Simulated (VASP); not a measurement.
# YSi2 (P6/mmm) in VASP: single point with PBEsol

Aim: the single point of YSi2 with PBEsol.

Everything below comes from runs of VASP 6.6.1. Logs are shortened: lines on timing, memory, paths and dates and some standing lists are left out, and cuts for length are marked.

## (1) The cell of the first run

Symmetry: P6/mmm, No. 191, hexagonal system. Conventional cell: a = 4.066 Å, b = 4.066 Å, c = 3.893 Å, α = 90.00°, β = 90.00°, γ = 120.00°. Within 4.1 Å of Y (site symmetry 6/mmm) lie 12 Si at 3.05 Å and 8 Y at 3.89 to 4.07 Å. Within 3.1 Å of Si (site symmetry -6m2) lie 3 Si at 2.35 Å and 6 Y at 3.05 Å.

## (2) Single point, PBEsol

INCAR

```
SYSTEM = YSi2
PREC     = Accurate       ! precision mode
ENCUT    = 500            ! plane-wave cutoff, eV
EDIFF    = 1E-6           ! SCF threshold, eV
ISMEAR   = 0              ! smearing method
SIGMA    = 0.1            ! smearing width, eV
LREAL    = .False.        ! projectors in reciprocal space
LASPH    = .True.         ! aspherical terms in the spheres
NELM     = 120            ! most SCF steps
ALGO     = Normal         ! electronic algorithm
ISIF     = 2              ! what is computed and relaxed
LWAVE    = .False.        ! write WAVECAR
LCHARG   = .True.         ! write CHGCAR
GGA      = PS             ! functional
LELF     = .True.         ! ELF
LVHAR    = .True.       
NBANDS   = 16             ! bands
GGA_COMPAT= .False.
```

KPOINTS

```
Automatic mesh
0
Gamma
  6 6 4
  0 0 0
```

POSCAR

```
YSi2
1.0
    4.0664578285      0.0000000000      0.0000000000
   -2.0332289143      3.5216557829      0.0000000000
    0.0000000000      0.0000000000      3.8929356769
Y Si
1 2
Direct
    0.0000000000      0.0000000000      0.0000000000
    0.3333333333      0.6666666667      0.5000000000
    0.6666666667      0.3333333333      0.5000000000
```

Potentials or basis: VASP PAW PBE potentials, release 64 (Y_sv, Si).

The run is started by

```
> cat potpaw_PBE.64/Y_sv/POTCAR potpaw_PBE.64/Si/POTCAR > POTCAR
> mpirun -np 1 vasp_std > vasp.out
```

OUTCAR:

```text
SYSTEM = YSi2
   PREC = Accurate
   ENCUT = 500
   EDIFF = 1E-6
   ISMEAR = 0
   LREAL = .False.
   LASPH = .True.
   NELM = 120
   ISIF = 2
   GGA = PS

 ion  position               nearest neighbor table
   1  0.000  0.000  0.000-   2 3.05   3 3.05   2 3.05   3 3.05   3 3.05   3 3.05   2 3.05   2 3.05
                             3 3.05   3 3.05   2 3.05   2 3.05
   2  0.333  0.667  0.500-   3 2.35   3 2.35   3 2.35   1 3.05   1 3.05   1 3.05   1 3.05   1 3.05
                             1 3.05
   3  0.667  0.333  0.500-   2 2.35   2 2.35   2 2.35   1 3.05   1 3.05   1 3.05   1 3.05   1 3.05
                             1 3.05

  LATTYP: Found a hexagonal cell.
 ALAT       =     4.0664578285
 C/A-ratio  =     0.9573284271

  Lattice vectors:

 A1 = (   4.0664578285,   0.0000000000,   0.0000000000)
 A2 = (  -2.0332289143,   3.5216557829,   0.0000000000)
 A3 = (   0.0000000000,   0.0000000000,   3.8929356769)

Analysis of symmetry for initial positions (statically):
=====================================================================
 Subroutine PRICEL returns:
 Original cell was already a primitive cell.

 Routine SETGRP: Setting up the symmetry group for a
 hexagonal supercell.

 Subroutine GETGRP returns: Found 24 space group operations
 (whereof 24 operations were pure point group operations)
 out of a pool of 24 trial point group operations.

The static configuration has the point symmetry D_6h.

Analysis of symmetry for dynamics (positions and initial velocities):
=====================================================================
 Subroutine PRICEL returns:
 Original cell was already a primitive cell.

 Routine SETGRP: Setting up the symmetry group for a
 hexagonal supercell.

 Subroutine GETGRP returns: Found 24 space group operations
 (whereof 24 operations were pure point group operations)
 out of a pool of 24 trial point group operations.

The dynamic configuration has the point symmetry D_6h.

 Subroutine INISYM returns: Found 24 space group operations
 (whereof 24 operations are pure point group operations),
 and found     1 'primitive' translations

----------------------------------------------------------------------------------------

                                     Primitive cell

  volume of cell :      55.7494

  direct lattice vectors                    reciprocal lattice vectors
     4.066457828  0.000000000  0.000000000     0.245914268  0.141978669  0.000000000
    -2.033228914  3.521655783  0.000000000     0.000000000  0.283957338  0.000000000
     0.000000000  0.000000000  3.892935677     0.000000000  0.000000000  0.256875552

  length of vectors
     4.066457828  4.066457829  3.892935677     0.283957338  0.283957338  0.256875552

  position of ions in fractional coordinates (direct lattice)
     0.000000000  0.000000000  0.000000000
     0.333333333  0.666666667  0.500000000
     0.666666667  0.333333333  0.500000000

  ion indices of the primitive-cell ions
   primitive index   ion index
                 1           1
                 2           2
                 3           3

----------------------------------------------------------------------------------------

 KPOINTS: Automatic mesh

Automatic generation of k-mesh.
 Grid dimensions read from file:
 generate k-points for:    6    6    4

 Generating k-lattice:

  Cartesian coordinates                     Fractional coordinates (reciprocal lattice)
     0.040985711  0.023663111  0.000000000     0.166666667 -0.000000000  0.000000000
     0.000000000  0.047326223  0.000000000     0.000000000  0.166666667  0.000000000
     0.000000000  0.000000000  0.064218888     0.000000000  0.000000000  0.250000000

  Length of vectors
     0.047326223  0.047326223  0.064218888

  Shift w.r.t. Gamma in fractional coordinates (k-lattice)
     0.000000000  0.000000000  0.000000000

 Subroutine IBZKPT returns following result:
 ===========================================

 Found     21 irreducible k-points:

 Following reciprocal coordinates:
            Coordinates               Weight
  0.000000  0.000000  0.000000      1.000000
  0.166667  0.000000  0.000000      6.000000
  0.333333  0.000000  0.000000      6.000000
  0.500000  0.000000  0.000000      3.000000
  0.166667  0.166667  0.000000      6.000000
  0.333333  0.166667  0.000000     12.000000
[... 13 lines left out ...]
  0.333333  0.166667  0.500000     12.000000
  0.333333  0.333333  0.500000      2.000000
   k-points           NKPTS =     21   k-points in BZ     NKDIM =     21   number of bands    NBANDS=     16
   number of dos      NEDOS =    301   number of ions     NIONS =      3
   total plane-waves  NPLWV =  25200
   dimension x,y,z NGX =    30 NGY =   30 NGZ =   28
   dimension x,y,z NGXF=    60 NGYF=   60 NGZF=   56
   ions per type =               1   2
   NGX,Y,Z   is equivalent  to a cutoff of  12.26, 12.26, 11.96 a.u.
   NGXF,Y,Z  is equivalent  to a cutoff of  24.53, 24.53, 23.91 a.u.
 SYSTEM =  YSi2
   PREC   = accura    normal or accurate (medium, high low for compatibility)
   ISTART =      0    job   : 0-new  1-cont  2-samecut
   ICHARG =      2    charge: 1-file 2-atom 10-const
   ISPIN  =      1    spin polarized calculation?
   LNONCOLLINEAR =      F non collinear calculations
   LSORBIT =      F    spin-orbit coupling
   LASPH  =      T    aspherical Exc in radial PAW
   ENCUT  =  500.0 eV  36.75 Ry    6.06 a.u.   7.41  7.41  7.10*2*pi/ulx,y,z
   NELM   =    120;   NELMIN=  2; NELMDL= -5     # of ELM steps
   EDIFF  = 0.1E-05   stopping-criterion for ELM
   LREAL  =      F    real-space projection
   EDIFFG = 0.1E-04   stopping-criterion for IOM
   NSW    =      0    number of steps for IOM
   IBRION =     -1    ionic relax: 0-MD 1-quasi-New 2-CG
   NFREE  =      0    steps in history (QN), initial steepest desc. (CG)
   ISIF   =      2    stress and relaxation
   ISYM   =      2    0-nonsym 1-usesym 2-fastsym
   POTIM  = 0.5000    time-step for ionic-motion
   TEBEG  =    0.0;   TEEND  =   0.0 temperature during run
   PSTRESS=    0.0 pullay stress
   NELECT =      19.0000    total number of electrons
   NUPDOWN=      -1.0000    fix difference up-down
   EMIN   =  10.00;   EMAX   =-10.00  energy-range for DOS
   EFERMI =   0.00;   METHOD = LEGACY
   ISMEAR =     0;   SIGMA  =   0.10  broadening in eV -4-tet -1-fermi 0-gaus
   EFERMI_NEDOS =   21; number of points for ismear=-14 and -15
   IALGO  =     38    algorithm
   IMIX   =      4    mixing-type and parameters
     AMIX     =   0.40;   BMIX     =  1.00
     AMIX_MAG =   1.60;   BMIX_MAG =  1.00
  volume/ion in A,a.u.               =      18.58       125.41
  Fermi-wavevector in a.u.,A,eV,Ry     =   1.143526  2.160950 17.791670  1.307651
  Thomas-Fermi vector in A             =   2.280220
   LORBIT       =      0    0 simple, 1 ext, 2 COOP (PROOUT), +10 PAW based schemes
   GGA     = PS    functional components
   LHFCALC =     F    Hartree Fock is set to
   AEXX    =    0.0000 exact exchange contribution
   IVDW    =     0    specifies the selected vdW correction
   LEPSILON=     F    determine dielectric tensor
   LRPA    =     F    only Hartree local field effects (RPA)
 non-spin polarized calculation
 Gauss-broadening in eV      SIGMA  =   0.10
  energy-cutoff  :      500.00
  volume of cell :       55.75
 maximum number of plane-waves:      1430
 NGX is ok and might be reduce to    30
   NGX = 15   NGY = 15   NGZ = 15

 number of electron      18.9999999 magnetization

 Free energy of the ion-electron system (eV)
  ---------------------------------------------------
  ext. energy  EPLUGINS =         0.00000000
  ---------------------------------------------------
  free energy    TOTEN  =       -20.18220744 eV

  energy without entropy =      -20.17346784  energy(sigma->0) =      -20.17783764

 E-fermi :   7.2164     XC(G=0): -10.7766

 val. band max:        7.2140123073   @ k =   0.1667   0.0000   0.0000
 cond. band min:       7.2944859644   @ k =   0.1667   0.0000   0.2500
 fundamental gap:      0.0804736571
 Fermi energy:         7.2164255386

 k-point     1 :       0.0000    0.0000    0.0000
  band No.  band energies     occupation
      1     -35.2138      2.00000
      2     -15.2555      2.00000
      3     -15.2420      2.00000
      4     -15.2420      2.00000
      5      -4.9944      2.00000
      6       3.6829      2.00000
[... 8 lines left out ...]
     15      11.1523      0.00000
     16      11.2463      0.00000

 k-point     2 :       0.1667    0.0000    0.0000
  band No.  band energies     occupation
      1     -35.2112      2.00000
      2     -15.2901      2.00000
      3     -15.2523      2.00000
      4     -15.2487      2.00000
      5      -4.6422      2.00000
      6       2.0199      2.00000
[... 8 lines left out ...]
     15      10.9385      0.00000
     16      11.7832      0.00000

 k-point     3 :       0.3333    0.0000    0.0000
  band No.  band energies     occupation
      1     -35.2061      2.00000
      2     -15.3838      2.00000
      3     -15.2730      2.00000
      4     -15.2352      2.00000
      5      -3.6587      2.00000
      6      -0.1090      2.00000
[... 8 lines left out ...]
     15      11.6654      0.00000
     16      12.6868      0.00000

 k-point     4 :       0.5000    0.0000    0.0000
  band No.  band energies     occupation
      1     -35.2036      2.00000
      2     -15.4294      2.00000
      3     -15.2833      2.00000
      4     -15.2284      2.00000
      5      -2.5282      2.00000
      6      -1.6168      2.00000
[... 8 lines left out ...]
     15      10.5986      0.00000
     16      14.5849      0.00000
[... 267 lines left out ...]
 k-point    19 :       0.1667    0.1667    0.5000
  band No.  band energies     occupation
      1     -35.1981      2.00000
      2     -15.4417      2.00000
      3     -15.3149      2.00000
      4     -15.2524      2.00000
      5      -3.3124      2.00000
      6       1.0233      2.00000
[... 8 lines left out ...]
     15      12.3317      0.00000
     16      12.6481      0.00000

 k-point    20 :       0.3333    0.1667    0.5000
  band No.  band energies     occupation
      1     -35.1945      2.00000
      2     -15.4176      2.00000
      3     -15.3616      2.00000
      4     -15.2798      2.00000
      5      -2.6565      2.00000
      6      -0.5590      2.00000
[... 8 lines left out ...]
     15      11.8020      0.00000
     16      12.3787      0.00000

 k-point    21 :       0.3333    0.3333    0.5000
  band No.  band energies     occupation
      1     -35.1933      2.00000
      2     -15.4096      2.00000
      3     -15.3332      2.00000
      4     -15.3332      2.00000
      5      -1.7539      2.00000
      6      -1.7539      2.00000
[... 8 lines left out ...]
     15      11.6057      0.00000
     16      11.6057      0.00000

------------------------ aborting loop because EDIFF is reached ----------------------------------------

  FORCE on cell =-STRESS in cart. coord.  units (eV):
  Direction    XX          YY          ZZ          XY          YZ          ZX
  --------------------------------------------------------------------------------------
  -------------------------------------------------------------------------------------
  Total       -0.5338681     -0.5338681      0.8033637      0.0000000      0.0000000     -0.0000000
  in kB      -15.3427846    -15.3427846     23.0877921      0.0000000      0.0000000     -0.0000000
  external PRESSURE =      -2.5325924 kB  Pullay stress =       0.0000000 kB

 VOLUME and BASIS-vectors are now :
 -----------------------------------------------------------------------------
  energy-cutoff  :      500.00
  volume of cell :       55.75
      direct lattice vectors                 reciprocal lattice vectors
     4.066457828  0.000000000  0.000000000     0.245914268  0.141978669  0.000000000
    -2.033228914  3.521655783  0.000000000     0.000000000  0.283957338  0.000000000
     0.000000000  0.000000000  3.892935677     0.000000000  0.000000000  0.256875552

 POSITION                                       TOTAL-FORCE (eV/Angst)
 -----------------------------------------------------------------------------------
      0.00000      0.00000      0.00000        -0.000000      0.000000      0.000000
     -0.00000      2.34777      1.94647        -0.000000      0.000000      0.000000
      2.03323      1.17389      1.94647         0.000000     -0.000000      0.000000
 -----------------------------------------------------------------------------------
    total drift:                                0.000000     -0.000000      0.000000

  FREE ENERGIE OF THE ION-ELECTRON SYSTEM (eV)
  ---------------------------------------------------
  free  energy   TOTEN  =       -20.1822074378 eV

  energy  without entropy=      -20.1734678442  energy(sigma->0) =      -20.17783764
```

Wall time 14 s (1 thread of Intel Xeon 6975P-C (Granite Rapids), shared host); peak memory 0.17 GiB.

Results:

```
Free energy            : -20.1822 eV
Pressure               : -0.3 GPa
Band gap on the k mesh : zero (an odd number of electrons rules out a gap without spin polarisation)
```

Stress tensor (GPa, compression positive):
```
-1.53  0.00  0.00
 0.00 -1.53  0.00
 0.00  0.00  2.31
```

Caveat: the k points lie up to 0.40 Å⁻¹ apart, too coarse for converged energies and pressures of a metal; the PAW data sets were made with another functional, which shifts forces and pressure a little.
